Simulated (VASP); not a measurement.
# Cu3Rh (I4/mmm) in VASP: single point with r2SCAN

Aim: the single point of Cu3Rh with r2SCAN.

All numbers are computed with VASP 6.6.1; they aren't measurements. Logs are shortened: lines on timing, memory, paths and dates and some standing lists are left out, and cuts for length are marked.

## 1. The cell of the first run

The structure is tetragonal, space group I4/mmm (No. 139). Conventional cell: a = 3.675 Å, b = 3.675 Å, c = 7.201 Å, α = 90.00°, β = 90.00°, γ = 90.00°. Cu (site symmetry -4m2) has 8 Cu at 2.57 to 2.60 Å and 4 Rh at 2.57 Å within 3.4 Å. Cu (site symmetry 4/mmm) has 8 Cu at 2.57 Å and 4 Rh at 2.60 Å within 3.4 Å. Rh (site symmetry 4/mmm) has 12 Cu at 2.57 to 2.60 Å within 3.4 Å.

## 2. Single point, r2SCAN

File POSCAR:

```
Cu3Rh
1.0
    3.6747744000      0.0000000000      0.0000000000
    0.0000000000      3.6747744000      0.0000000000
   -1.8373872000     -1.8373872000      3.6006280000
Cu Rh
3 1
Direct
    0.2500000000      0.7500000000      0.5000000000
    0.7500000000      0.2500000000      0.5000000000
    0.5000000000      0.5000000000      0.0000000000
    0.0000000000      0.0000000000      0.0000000000
```

File INCAR.step1:

```
PREC = Accurate
ENCUT = 520
ISMEAR = 0
SIGMA = 0.05
LREAL = F
LASPH = T
NELM = 80
NBANDS = 32
GGA = PE
ALGO = Normal
EDIFF = 1E-4
LWAVE = T
LCHARG = F
```

File INCAR.step2:

```
PREC = Accurate
ENCUT = 520
EDIFF = 1E-6
ISMEAR = 0
SIGMA = 0.05
LREAL = F
LASPH = T
NELM = 80
ALGO = Normal
ISIF = 2
LWAVE = F
LCHARG = F
METAGGA = R2SCAN
LMIXTAU = T
NBANDS = 32
ISTART = 1
```

File KPOINTS:

```
regular mesh
0
Gamma
  10 10 10
```

Potentials or basis: VASP PAW PBE potentials, release 64 (Cu, Rh_pv).

Launch:

```console
$ cat potpaw_PBE.64/Cu/POTCAR potpaw_PBE.64/Rh_pv/POTCAR > POTCAR
$ cp INCAR.step1 INCAR
$ mpirun -np 1 vasp_std > vasp.out
$ cp INCAR.step2 INCAR
$ mpirun -np 1 vasp_std > vasp.out
```

OUTCAR:

```text
PREC = Accurate
   ENCUT = 520
   EDIFF = 1E-6
   ISMEAR = 0
   LREAL = F
   LASPH = T
   NELM = 80
   ISIF = 2
   METAGGA = R2SCAN
   ISTART = 1

 ion  position               nearest neighbor table
   1  0.250  0.750  0.500-   4 2.57   3 2.57   3 2.57   4 2.57   3 2.57   4 2.57   4 2.57   3 2.57
                             2 2.60   2 2.60   2 2.60   2 2.60
   2  0.750  0.250  0.500-   3 2.57   4 2.57   3 2.57   4 2.57   3 2.57   4 2.57   3 2.57   4 2.57
                             1 2.60   1 2.60   1 2.60   1 2.60
   3  0.500  0.500  0.000-   1 2.57   2 2.57   1 2.57   2 2.57   1 2.57   2 2.57   1 2.57   2 2.57
                             4 2.60   4 2.60   4 2.60   4 2.60
   4  0.000  0.000  0.000-   2 2.57   1 2.57   1 2.57   2 2.57   1 2.57   2 2.57   2 2.57   1 2.57
                             3 2.60   3 2.60   3 2.60   3 2.60

  LATTYP: Found a body centered tetragonal cell.
 ALAT       =     3.6747744000
 C/A-ratio  =     1.9596457404

  Lattice vectors:

 A1 = (   1.8373872000,  -1.8373872000,  -3.6006280000)
 A2 = (  -1.8373872000,   1.8373872000,  -3.6006280000)
 A3 = (   1.8373872000,   1.8373872000,   3.6006280000)

Analysis of symmetry for initial positions (statically):
=====================================================================
 Subroutine PRICEL returns:
 Original cell was already a primitive cell.

 Routine SETGRP: Setting up the symmetry group for a
 body centered tetragonal supercell.

 Subroutine GETGRP returns: Found 16 space group operations
 (whereof 16 operations were pure point group operations)
 out of a pool of 16 trial point group operations.

The static configuration has the point symmetry D_4h.

Analysis of symmetry for dynamics (positions and initial velocities):
=====================================================================
 Subroutine PRICEL returns:
 Original cell was already a primitive cell.

 Routine SETGRP: Setting up the symmetry group for a
 body centered tetragonal supercell.

 Subroutine GETGRP returns: Found 16 space group operations
 (whereof 16 operations were pure point group operations)
 out of a pool of 16 trial point group operations.

The dynamic configuration has the point symmetry D_4h.

 Subroutine INISYM returns: Found 16 space group operations
 (whereof 16 operations are pure point group operations),
 and found     1 'primitive' translations

----------------------------------------------------------------------------------------

                                     Primitive cell

  volume of cell :      48.6228

  direct lattice vectors                    reciprocal lattice vectors
     3.674774400  0.000000000  0.000000000     0.272125549  0.000000000  0.138864665
     0.000000000  3.674774400  0.000000000     0.000000000  0.272125549  0.138864665
    -1.837387200 -1.837387200  3.600628000     0.000000000  0.000000000  0.277729329

  length of vectors
     3.674774400  3.674774400  4.440327177     0.305508935  0.305508935  0.277729329

  position of ions in fractional coordinates (direct lattice)
     0.250000000  0.750000000  0.500000000
     0.750000000  0.250000000  0.500000000
     0.500000000  0.500000000  0.000000000
     0.000000000  0.000000000  0.000000000

  ion indices of the primitive-cell ions
   primitive index   ion index
                 1           1
                 2           2
                 3           3
                 4           4

----------------------------------------------------------------------------------------

 KPOINTS: regular mesh

Automatic generation of k-mesh.
 Grid dimensions read from file:
 generate k-points for:   10   10   10

 Generating k-lattice:

  Cartesian coordinates                     Fractional coordinates (reciprocal lattice)
     0.027212555  0.000000000  0.013886466     0.100000000  0.000000000  0.000000000
     0.000000000  0.027212555  0.013886466     0.000000000  0.100000000  0.000000000
     0.000000000  0.000000000  0.027772933     0.000000000  0.000000000  0.100000000

  Length of vectors
     0.030550894  0.030550894  0.027772933

  Shift w.r.t. Gamma in fractional coordinates (k-lattice)
     0.000000000  0.000000000  0.000000000

 Subroutine IBZKPT returns following result:
 ===========================================

 Found    102 irreducible k-points:

 Following reciprocal coordinates:
            Coordinates               Weight
  0.000000  0.000000  0.000000      1.000000
  0.100000  0.000000  0.000000      8.000000
  0.200000  0.000000  0.000000      8.000000
  0.300000  0.000000  0.000000      8.000000
  0.400000  0.000000  0.000000      8.000000
  0.500000  0.000000  0.000000      4.000000
[... 16 lines left out ...]
  0.300000  0.300000  0.000000      8.000000
  0.400000  0.300000  0.000000     16.000000
 [... further k-points ...]
   k-points           NKPTS =    102   k-points in BZ     NKDIM =    102   number of bands    NBANDS=     32
   number of dos      NEDOS =    301   number of ions     NIONS =      4
   total plane-waves  NPLWV =  28224
   dimension x,y,z NGX =    28 NGY =   28 NGZ =   36
   dimension x,y,z NGXF=    56 NGYF=   56 NGZF=   72
   ions per type =               3   1
   NGX,Y,Z   is equivalent  to a cutoff of  12.67, 12.67, 13.48 a.u.
   NGXF,Y,Z  is equivalent  to a cutoff of  25.33, 25.33, 26.96 a.u.
 SYSTEM =  unknown system
   PREC   = accura    normal or accurate (medium, high low for compatibility)
   ISTART =      1    job   : 0-new  1-cont  2-samecut
   ICHARG =      0    charge: 1-file 2-atom 10-const
   ISPIN  =      1    spin polarized calculation?
   LNONCOLLINEAR =      F non collinear calculations
   LSORBIT =      F    spin-orbit coupling
   LASPH  =      T    aspherical Exc in radial PAW
   ENCUT  =  520.0 eV  38.22 Ry    6.18 a.u.   6.83  6.83  8.26*2*pi/ulx,y,z
   NELM   =     80;   NELMIN=  2; NELMDL=  0     # of ELM steps
   EDIFF  = 0.1E-05   stopping-criterion for ELM
   LREAL  =      F    real-space projection
   EDIFFG = 0.1E-04   stopping-criterion for IOM
   NSW    =      0    number of steps for IOM
   IBRION =     -1    ionic relax: 0-MD 1-quasi-New 2-CG
   NFREE  =      0    steps in history (QN), initial steepest desc. (CG)
   ISIF   =      2    stress and relaxation
   ISYM   =      2    0-nonsym 1-usesym 2-fastsym
   POTIM  = 0.5000    time-step for ionic-motion
   TEBEG  =    0.0;   TEEND  =   0.0 temperature during run
   PSTRESS=    0.0 pullay stress
   NELECT =      48.0000    total number of electrons
   NUPDOWN=      -1.0000    fix difference up-down
   EMIN   =  10.00;   EMAX   =-10.00  energy-range for DOS
   EFERMI =   0.00;   METHOD = LEGACY
   ISMEAR =     0;   SIGMA  =   0.05  broadening in eV -4-tet -1-fermi 0-gaus
   EFERMI_NEDOS =   21; number of points for ismear=-14 and -15
   IALGO  =     38    algorithm
   IMIX   =      4    mixing-type and parameters
     AMIX     =   0.40;   BMIX     =  1.00
     AMIX_MAG =   1.60;   BMIX_MAG =  1.00
  volume/ion in A,a.u.               =      12.16        82.03
  Fermi-wavevector in a.u.,A,eV,Ry     =   1.630079  3.080403 36.152832  2.657158
  Thomas-Fermi vector in A             =   2.722440
   LORBIT       =      0    0 simple, 1 ext, 2 COOP (PROOUT), +10 PAW based schemes
   METAGGA = R2SCAN    functional components
   LHFCALC =     F    Hartree Fock is set to
   AEXX    =    0.0000 exact exchange contribution
   IVDW    =     0    specifies the selected vdW correction
   LEPSILON=     F    determine dielectric tensor
   LRPA    =     F    only Hartree local field effects (RPA)
 non-spin polarized calculation
 Gauss-broadening in eV      SIGMA  =   0.05
  energy-cutoff  :      520.00
  volume of cell :       48.62
 maximum number of plane-waves:      1334
   NGX = 13   NGY = 13   NGZ = 17

 number of electron      48.0000023 magnetization

 Free energy of the ion-electron system (eV)
  ---------------------------------------------------
  ext. energy  EPLUGINS =         0.00000000
  ---------------------------------------------------
  free energy    TOTEN  =       -56.46036234 eV

  energy without entropy =      -56.45701444  energy(sigma->0) =      -56.45868839

 E-fermi :   8.3966     XC(G=0): -14.1824

 val. band max:        8.3832097857   @ k =   0.5000   0.5000   0.1000
 cond. band min:       8.3975414059   @ k =   0.1000   0.1000   0.3000
 fundamental gap:      0.0143316202
 Fermi energy:         8.3966163814

 k-point     1 :       0.0000    0.0000    0.0000
  band No.  band energies     occupation
      1     -38.7902      2.00000
      2     -38.7902      2.00000
      3     -38.6395      2.00000
      4      -0.5932      2.00000
      5       3.3261      2.00000
      6       3.8108      2.00000
[... 24 lines left out ...]
     31      17.7677      0.00000
     32      18.2437      0.00000

 k-point     2 :       0.1000    0.0000    0.0000
  band No.  band energies     occupation
      1     -38.7915      2.00000
      2     -38.7901      2.00000
      3     -38.6395      2.00000
      4      -0.4305      2.00000
      5       3.3972      2.00000
      6       3.8652      2.00000
[... 24 lines left out ...]
     31      18.5171      0.00000
     32      19.2796      0.00000

 k-point     3 :       0.2000    0.0000    0.0000
  band No.  band energies     occupation
      1     -38.7950      2.00000
      2     -38.7901      2.00000
      3     -38.6397      2.00000
      4       0.0460      2.00000
      5       3.5964      2.00000
      6       4.0252      2.00000
[... 24 lines left out ...]
     31      19.1421      0.00000
     32      19.8937      0.00000

 k-point     4 :       0.3000    0.0000    0.0000
  band No.  band energies     occupation
      1     -38.7994      2.00000
      2     -38.7900      2.00000
      3     -38.6398      2.00000
      4       0.7980      2.00000
      5       3.8810      2.00000
      6       4.0180      2.00000
[... 654 lines left out ...]
     31      18.5602      0.00000
     32      21.4832      0.00000

 k-point    23 :       0.3000    0.3000    0.0000
  band No.  band energies     occupation
      1     -38.7988      2.00000
      2     -38.7983      2.00000
      3     -38.6398      2.00000
      4       2.2290      2.00000
      5       3.6947      2.00000
      6       3.7608      2.00000
[... 24 lines left out ...]
     31      20.4578      0.00000
     32      23.0588      0.00000

 k-point    24 :       0.4000    0.3000    0.0000
  band No.  band energies     occupation
      1     -38.8018      2.00000
      2     -38.7982      2.00000
      3     -38.6395      2.00000
      4       2.7384      2.00000
      5       3.4073      2.00000
      6       3.7758      2.00000
[... 24 lines left out ...]
     31      19.2587      0.00000
     32      23.2355      0.00000

 [... further k-points ...]
[... 5 lines left out ...]
  --------------------------------------------------------------------------------------
  -------------------------------------------------------------------------------------
  Total        0.2238571      0.2238571      0.1302878      0.0000000      0.0000000      0.0000000
  in kB        7.3763562      7.3763562      4.2931360      0.0000000      0.0000000      0.0000000
  external PRESSURE =       6.3486162 kB  Pullay stress =       0.0000000 kB

 VOLUME and BASIS-vectors are now :
 -----------------------------------------------------------------------------
  energy-cutoff  :      520.00
  volume of cell :       48.62
      direct lattice vectors                 reciprocal lattice vectors
     3.674774400  0.000000000  0.000000000     0.272125549  0.000000000  0.138864665
     0.000000000  3.674774400  0.000000000     0.000000000  0.272125549  0.138864665
    -1.837387200 -1.837387200  3.600628000     0.000000000  0.000000000  0.277729329

 POSITION                                       TOTAL-FORCE (eV/Angst)
 -----------------------------------------------------------------------------------
      0.00000      1.83739      1.80031         0.000000      0.000000      0.000000
      1.83739      0.00000      1.80031        -0.000000     -0.000000      0.000000
      1.83739      1.83739      0.00000        -0.000000      0.000000      0.000000
      0.00000      0.00000      0.00000        -0.000000      0.000000      0.000000
 -----------------------------------------------------------------------------------
    total drift:                                0.000000      0.000000      0.000000

  FREE ENERGIE OF THE ION-ELECTRON SYSTEM (eV)
  ---------------------------------------------------
  free  energy   TOTEN  =       -56.4603623445 eV

  energy  without entropy=      -56.4570144439  energy(sigma->0) =      -56.45868839
```

Run time: 7.1 min. Hardware: 1 thread of Intel Xeon Platinum 8488C (Sapphire Rapids), shared host; peak memory 0.27 GiB.

Results:

```
Free energy            : -56.4604 eV
Pressure               : 0.6 GPa
Band gap on the k mesh : zero (bands 24 and 25 overlap by 0.28 eV)
```

Stress tensor (GPa, compression positive):
```
0.74 0.00 0.00
0.00 0.74 0.00
0.00 0.00 0.43
```

Caveat: the PAW data sets were made with another functional, which shifts forces and pressure a little.
